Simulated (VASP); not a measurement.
**PbS with r2SCAN: from relaxation to properties**

What structure does PbS take at this level, and what are its properties? The steps: full relaxation (r2SCAN), single point with fields (r2SCAN), bands along the symmetry lines (r2SCAN), total and projected DOS (r2SCAN), field gradients at the nuclei (r2SCAN), vibrations at Γ (r2SCAN) and band structure (r2SCAN), changed input. The start is a computed cell from the Materials Project.

Main program and level: VASP 6.6.1; r2SCAN; plane waves and PAW (Pb_d, S).

## (1) The structure

Before any relaxation, the start is as follows. Symmetry: Pnma, No. 62, orthorhombic system. The conventional cell has a = 8.433 Å, b = 4.231 Å, c = 5.982 Å, α = 90.00°, β = 90.00°, γ = 90.00°. Nearest to Pb lie 6 S at 2.98 to 3.00 Å. Nearest to S lie 6 Pb at 2.98 to 3.00 Å. Farther neighbours and most contacts between anions are not listed.

Structure file:

```cif
data_structure
_symmetry_space_group_name_H-M 'P 1'
_symmetry_Int_Tables_number 1
_cell_length_a 8.4332
_cell_length_b 4.2305
_cell_length_c 5.9825
_cell_angle_alpha 90.000
_cell_angle_beta 90.000
_cell_angle_gamma 90.000
_cell_volume 213.44
loop_
_atom_site_label
_atom_site_type_symbol
_atom_site_fract_x
_atom_site_fract_y
_atom_site_fract_z
_atom_site_occupancy
Pb1 Pb 0.12376 0.75000 0.75009 1
Pb2 Pb 0.62376 0.75000 0.74991 1
Pb3 Pb 0.87624 0.25000 0.24991 1
Pb4 Pb 0.37624 0.25000 0.25009 1
S5 S 0.87476 0.25000 0.75095 1
S6 S 0.37476 0.25000 0.74905 1
S7 S 0.12524 0.75000 0.24905 1
S8 S 0.62524 0.75000 0.25095 1
```

## (2) Full relaxation (r2SCAN)

Properties are meant for the cell that this level of theory prefers, so cell and atoms are relaxed first (ISIF = 3) until forces and stress are small; EDIFFG sets the threshold. r2SCAN adds the kinetic-energy density, costs more than a GGA and is run with LASPH.

INCAR

```
SYSTEM = PbS
PREC = Accurate
ENCUT = 400
EDIFF = 1E-06
NELM = 100
ISMEAR = 0
SIGMA = 0.05
LREAL = .FALSE.
ALGO = Normal
METAGGA = R2SCAN
LASPH = .TRUE.
NBANDS = 49
LORBIT = 11
LWAVE = .FALSE.
LCHARG = .FALSE.
KPAR = 4
IBRION = 2
NSW = 60
ISIF = 3
EDIFFG = -0.01
```

POSCAR

```
PbS
1.0
    8.4331939300      0.0000000000      0.0000000000
    0.0000000000      4.2305071600      0.0000000000
    0.0000000000      0.0000000000      5.9824948000
Pb S
4 4
Direct
    0.1237649400      0.7500000000      0.7500887600
    0.6237649400      0.7500000000      0.7499112400
    0.8762350600      0.2500000000      0.2499112400
    0.3762350600      0.2500000000      0.2500887600
    0.8747563400      0.2500000000      0.7509490300
    0.3747563400      0.2500000000      0.7490509700
    0.1252436600      0.7500000000      0.2490509700
    0.6252436600      0.7500000000      0.2509490300
```

KPOINTS

```
Automatic mesh
0
Gamma
3 5 4
0 0 0
```

Potentials, in the order of the species: Pb_d and S (PBE family, release 64).

Command:

```console
mpirun -np 4 vasp_std
```

The program printed:

```text
[banner, memory and clock lines left out]
running    4 mpi-ranks, on    1 nodes
 distrk:  each k-point on    1 cores,    4 groups
 distr:  one band on    1 cores,    1 groups

 POSCAR found type information on POSCAR PbS
 POSCAR found :  2 types and       8 ions
|                                                                             |
|               ----> ADVICE to this user running VASP <----                  |
|                                                                             |
|     You enforced a specific xc type in the INCAR file but a different       |
|     [... a line on the potential file left out ...]
|     I HOPE YOU KNOW WHAT YOU ARE DOING!                                     |
|                                                                             |

 LDA part: xc-table for (None), standard interpolation
 POSCAR, INCAR and KPOINTS ok, starting setup
 FFT: planning ... GRIDC
 FFT: planning ... GRID_SOFT
 FFT: planning ... GRID
 WAVECAR not read
 entering main loop
       N       E                     dE             d eps       ncg     rms          rms(c)
DAV:   1     0.643544449792E+03    0.64354E+03   -0.32272E+04  1764   0.150E+03
DAV:   2    -0.159609673504E+03   -0.80315E+03   -0.77756E+03  1807   0.444E+02
DAV:   3    -0.275520895244E+03   -0.11591E+03   -0.11055E+03  2320   0.198E+02
DAV:   4    -0.282544193823E+03   -0.70233E+01   -0.69229E+01  2215   0.495E+01
DAV:   5    -0.282824603678E+03   -0.28041E+00   -0.28009E+00  2252   0.910E+00    0.934E+00
DAV:   6    -0.262370061637E+03    0.20455E+02   -0.94177E+00  2356   0.338E+01    0.751E+00
DAV:   7    -0.262363154195E+03    0.69074E-02   -0.14962E+00  2117   0.617E+00    0.422E+00
DAV:   8    -0.262424575724E+03   -0.61422E-01   -0.91923E-02  2130   0.299E+00    0.122E+00
DAV:   9    -0.262434253603E+03   -0.96779E-02   -0.19464E-02  2220   0.963E-01    0.392E-01
DAV:  10    -0.262434123759E+03    0.12984E-03   -0.42364E-03  2359   0.625E-01    0.146E-01
DAV:  11    -0.262435043955E+03   -0.92020E-03   -0.24274E-03  2004   0.355E-01    0.309E-01
DAV:  12    -0.262434696019E+03    0.34794E-03   -0.11132E-03  2163   0.355E-01    0.311E-02
DAV:  13    -0.262434685559E+03    0.10460E-04   -0.14156E-04  2360   0.100E-01    0.284E-02
DAV:  14    -0.262434684897E+03    0.66221E-06   -0.64312E-06  2041   0.229E-02
   1 F= -.26243468E+03 E0= -.26243468E+03  d E =-.262435E+03
 curvature:   0.00 expect dE= 0.000E+00 dE for cont linesearch  0.000E+00
 trial: gam= 0.00000 g(F)=  0.338E-04 g(S)=  0.760E-03 ort = 0.000E+00 (trialstep = 0.100E+01)
 search vector abs. value=  0.793E-03
 bond charge predicted
       N       E                     dE             d eps       ncg     rms          rms(c)
DAV:   1    -0.262438685019E+03   -0.39995E-02   -0.17046E-01  2145   0.326E+00    0.321E-01
DAV:   2    -0.262435893345E+03    0.27917E-02   -0.93829E-03  2358   0.925E-01    0.159E-01
DAV:   3    -0.262435036905E+03    0.85644E-03   -0.25609E-03  2259   0.505E-01    0.426E-02
DAV:   4    -0.262435050918E+03   -0.14013E-04   -0.39642E-04  2117   0.153E-01    0.151E-02
DAV:   5    -0.262435054265E+03   -0.33472E-05   -0.29908E-05  2442   0.384E-02    0.614E-03
DAV:   6    -0.262435055077E+03   -0.81170E-06   -0.58529E-06  1846   0.191E-02
   2 F= -.26243506E+03 E0= -.26243506E+03  d E =-.370180E-03
[...]
3 F= -.26243506E+03 E0= -.26243506E+03  d E =-.370527E-03
[...]
4 F= -.26243505E+03 E0= -.26243505E+03  d E =-.368084E-03
 curvature:  -0.45 expect dE=-0.588E-04 dE for cont linesearch -0.297E-06
 trial: gam= 0.13566 g(F)=  0.350E-04 g(S)=  0.956E-04 ort = 0.229E-04 (trialstep = 0.980E+00)
 search vector abs. value=  0.151E-03
 bond charge predicted
       N       E                     dE             d eps       ncg     rms          rms(c)
DAV:   1    -0.262435586784E+03   -0.53311E-03   -0.35049E-02  2569   0.139E+00    0.135E-01
DAV:   2    -0.262435235384E+03    0.35140E-03   -0.14333E-03  2331   0.380E-01    0.572E-02
DAV:   3    -0.262435146254E+03    0.89130E-04   -0.33312E-04  2310   0.181E-01    0.187E-02
DAV:   4    -0.262435142570E+03    0.36843E-05   -0.39351E-05  2301   0.430E-02    0.754E-03
DAV:   5    -0.262435141676E+03    0.89394E-06   -0.30167E-06  1603   0.135E-02
   5 F= -.26243514E+03 E0= -.26243514E+03  d E =-.886945E-04
 trial-energy change:   -0.000089  1 .order   -0.000095   -0.000131   -0.000059
 step:   1.7749(harm=  1.7749)  dis= 0.00115  next Energy=  -262.435172 (dE=-0.119E-03)
 reached required accuracy - stopping structural energy minimisation
```

It took 3.8 min on 4 MPI ranks of Intel Xeon 6975P-C (Granite Rapids), shared host; peak memory 1.2 GiB.

Lines that name or quote the potential files are left out of all logs, and their timing lines are given in words.

From OUTCAR (step 2):

```text
ion  position               nearest neighbor table
   1  0.124  0.750  0.750-   5 2.98   5 2.98   7 2.99   6 2.99   6 2.99   7 3.00
   2  0.624  0.750  0.750-   6 2.98   6 2.98   8 2.99   5 2.99   5 2.99   8 3.00
   3  0.876  0.250  0.250-   7 2.98   7 2.98   5 2.99   8 2.99   8 2.99   5 3.00
   4  0.376  0.250  0.250-   8 2.98   8 2.98   6 2.99   7 2.99   7 2.99   6 3.00
   5  0.875  0.250  0.751-   1 2.98   1 2.98   3 2.99   2 2.99   2 2.99   3 3.00
   6  0.375  0.250  0.749-   2 2.98   2 2.98   4 2.99   1 2.99   1 2.99   4 3.00
   7  0.125  0.750  0.249-   3 2.98   3 2.98   1 2.99   4 2.99   4 2.99   1 3.00
   8  0.625  0.750  0.251-   4 2.98   4 2.98   2 2.99   3 2.99   3 2.99   2 3.00

  LATTYP: Found a simple orthorhombic cell.
 ALAT       =     4.2305071600
 B/A-ratio  =     1.4141318224
 C/A-ratio  =     1.9934238641

 Subroutine GETGRP returns: Found  8 space group operations
 (whereof  2 operations were pure point group operations)

The static configuration has the point symmetry S_2 .
 The point group associated with its full space group is D_2h.

 Found     18 irreducible k-points:

   k-points           NKPTS =     18   k-points in BZ     NKDIM =     18   number of bands    NBANDS=     49

   dimension x,y,z NGX =    56 NGY =   28 NGZ =   40
   dimension x,y,z NGXF=   112 NGYF=   56 NGZF=   80

   ENCUT  =  400.0 eV  29.40 Ry    5.42 a.u.  13.75  6.90  9.76*2*pi/ulx,y,z

   NELECT =      80.0000    total number of electrons

 k-points in reciprocal lattice and weights: Automatic mesh
   0.00000000  0.00000000  0.00000000       0.017
   0.33333333  0.00000000  0.00000000       0.033
   0.00000000  0.20000000  0.00000000       0.033
   0.33333333  0.20000000  0.00000000       0.067
   0.00000000  0.40000000  0.00000000       0.033
   0.33333333  0.40000000  0.00000000       0.067
   0.00000000  0.00000000  0.25000000       0.033
   0.33333333  0.00000000  0.25000000       0.067
   0.00000000  0.20000000  0.25000000       0.067
[...]
0.00000000  0.40000000  0.50000000       0.033
   0.33333333  0.40000000  0.50000000       0.067

 average (electrostatic) potential at core
       1 -97.9575       2 -97.9575       3 -97.9575       4 -97.9575       5 -88.5726
       6 -88.5726       7 -88.5726       8 -88.5726

 E-fermi :   5.6664

 k-point     1 :       0.0000    0.0000    0.0000
  band No.  band energies     occupation
    ...
     36       3.2185      2.00000
     37       3.4679      2.00000
     38       3.4803      2.00000
     39       4.6205      2.00000
     40       4.6422      2.00000
     41       7.1200      0.00000
     42       7.1266      0.00000
     43       8.1020      0.00000
     44       8.1041      0.00000
     45       9.6677      0.00000
    ...

 k-point     2 :       0.3333    0.0000    0.0000
  band No.  band energies     occupation
    ...
     36       3.3376      2.00000
     37       3.5069      2.00000
     38       3.6247      2.00000
     39       3.7113      2.00000
     40       4.6479      2.00000
     41       7.5108      0.00000
     42       8.3484      0.00000
     43       8.4052      0.00000
     44       9.0880      0.00000
     45       9.4068      0.00000
    ...

 k-point     3 :       0.0000    0.2000    0.0000
  band No.  band energies     occupation
    ...
     36       2.9513      2.00000
     37       3.4078      2.00000
     38       3.6106      2.00000
     39       3.6272      2.00000
     40       3.8933      2.00000
     41       8.4725      0.00000
     42       8.4840      0.00000
     43       9.0011      0.00000
     44       9.3938      0.00000
     45       9.5152      0.00000
    ...

  Total        0.0477344     -0.0313855     -0.0153910      0.0000000      0.0000000      0.0000000
  in kB        0.3586211     -0.2357945     -0.1156301      0.0000000      0.0000000      0.0000000
  external PRESSURE =       0.0023988 kB  Pullay stress =       0.0000000 kB

  energy-cutoff  :      400.00
  volume of cell :      213.26
      direct lattice vectors                 reciprocal lattice vectors
     8.431719501  0.000000000  0.000000000     0.118599771  0.000000000  0.000000000
     0.000000000  4.222394172 -0.000000000     0.000000000  0.236832460  0.000000000
     0.000000000 -0.000000000  5.990063591     0.000000000  0.000000000  0.166943136

 POSITION                                       TOTAL-FORCE (eV/Angst)
 -----------------------------------------------------------------------------------
      1.04468      3.16680      4.49301         0.009477      0.000000     -0.000469
      5.26054      3.16680      4.49208         0.009477     -0.000000      0.000469
      7.38704      1.05560      1.49705        -0.009477     -0.000000      0.000469
      3.17118      1.05560      1.49798        -0.009477      0.000000     -0.000469
      7.37590      1.05560      4.49763         0.001913      0.000000     -0.005643
      3.16004      1.05560      4.48747         0.001913     -0.000000      0.005643
      1.05582      3.16680      1.49244        -0.001913     -0.000000      0.005643
      5.27168      3.16680      1.50259        -0.001913      0.000000     -0.005643
 -----------------------------------------------------------------------------------
    total drift:                                0.000000     -0.000000     -0.000000

  FREE ENERGIE OF THE ION-ELECTRON SYSTEM (eV)
  ---------------------------------------------------
  free  energy   TOTEN  =      -262.4351416756 eV

  energy  without entropy=     -262.4351416756  energy(sigma->0) =     -262.43514168

 reached required accuracy - stopping structural energy minimisation

 total charge
# of ion       s       p       d       tot
------------------------------------------
    1        1.488   0.476   9.839  11.802
    2        1.488   0.476   9.839  11.802
    3        1.488   0.476   9.839  11.802
    4        1.488   0.476   9.839  11.802
    5        1.335   2.364   0.000   3.699
    6        1.335   2.364   0.000   3.699
    7        1.335   2.364   0.000   3.699
    8        1.335   2.364   0.000   3.699
--------------------------------------------------
tot         11.292  11.357  39.355  62.004

[... 3 further parts left out ...]
```

CONTCAR:

```
PbS
   1.00000000000000
     8.4317195005018046    0.0000000000000000    0.0000000000000000
     0.0000000000000000    4.2223941723652283   -0.0000000000000000
     0.0000000000000000   -0.0000000000000000    5.9900635911172486
  Pb              S
     4     4
Direct
     0.1238985327991616    0.7500000000000000    0.7500778889117790
     0.6238985327991616    0.7500000000000000    0.7499221110882210
     0.8761014672008384    0.2500000000000000    0.2499221110882211
     0.3761014672008384    0.2500000000000000    0.2500778889117789
     0.8747798565450005    0.2500000000000000    0.7508476939165926
     0.3747798565450005    0.2500000000000000    0.7491523060834074
     0.1252201434549995    0.7500000000000000    0.2491523060834074
     0.6252201434549995    0.7500000000000000    0.2508476939165926
```

The gap is read on the k-mesh alone, so it is an upper bound where the band edges lie off the mesh. The PAW data sets were made with PBE, which is usual practice but a small mismatch for other functionals. The run keeps the 8 symmetry operations of its start, so it cannot find a distortion of lower symmetry.

The steps of the relaxation:

```
step  energy less that of the first step (eV)  largest force (eV/Å)  pressure (GPa)  volume (Å³)
   1                                   0.0000                0.0114           -0.07       213.44
   2                                  -0.0004                0.0108            0.04       213.06
   3                                  -0.0004                0.0127            0.06       213.07
   4                                  -0.0004                0.0119            0.04       213.10
   5                                  -0.0005                0.0095            0.00       213.26
```

| conventional cell, symmetrised | before | after | change |
| --- | --- | --- | --- |
| a (Å) | 8.433 | 8.432 | -0.0 % |
| b (Å) | 4.231 | 4.222 | -0.2 % |
| c (Å) | 5.982 | 5.990 | +0.1 % |
| volume (Å³/atom) | 26.68 | 26.66 | -0.1 % |

Final coordinates:

```xyz
8
Lattice="8.4317 0.0000 0.0000 0.0000 4.2224 0.0000 0.0000 0.0000 5.9901" Properties=species:S:1:pos:R:3 pbc="T T T"
Pb    1.0447    3.1668    4.4930
Pb    5.2605    3.1668    4.4921
Pb    7.3870    1.0556    1.4970
Pb    3.1712    1.0556    1.4980
S     7.3759    1.0556    4.4976
S     3.1600    1.0556    4.4875
S     1.0558    3.1668    1.4924
S     5.2717    3.1668    1.5026
```

A gap read on the k-mesh alone can miss the band edges.

Numbers from this step:

| Quantity | Value |
| --- | --- |
| electrons | 80 |
| bands | 49 |
| irreducible k-points | 18 |
| symmetry operations | 8 |
| free energy (TOTEN) | -262.4351 eV |
| Fermi energy | 5.666 eV |
| pressure | 2.40e-4 GPa |
| metallic | no |
| valence top at k | 0, 0, 0.5 |
| conduction bottom at k | 0, 0, 0.5 |
| least direct gap at k | 0, 0, 0.5 |
| SCF cycles over all ionic steps | 31 |
| gap on the k-mesh | 0.7014 eV |
| least direct gap on the k-mesh | 0.7014 eV |

It ends with a largest force of 0.009 eV/Å and a pressure of 0.00 GPa.

(Continued in part 2 of 5.)

[Lines on the potential files, build, host, timing and source positions are cut from VASP's logs without a mark.]

[Logs are printed without paths, hosts, clocks, repeated set-up lines and the standing remarks that a program may print on its own settings, such as how far it seeks lower states.]

[Hosts, paths, dates, database ids (printed as entryN), source tags and the programs' standing remarks are cut or masked in the printed files.]

[A measured line is paired with the nearest computed mode of its activity, which favours agreement.]

[In band tables of VASP the shares of atoms and orbitals are scaled to a sum of 1 inside the atoms' spheres.]
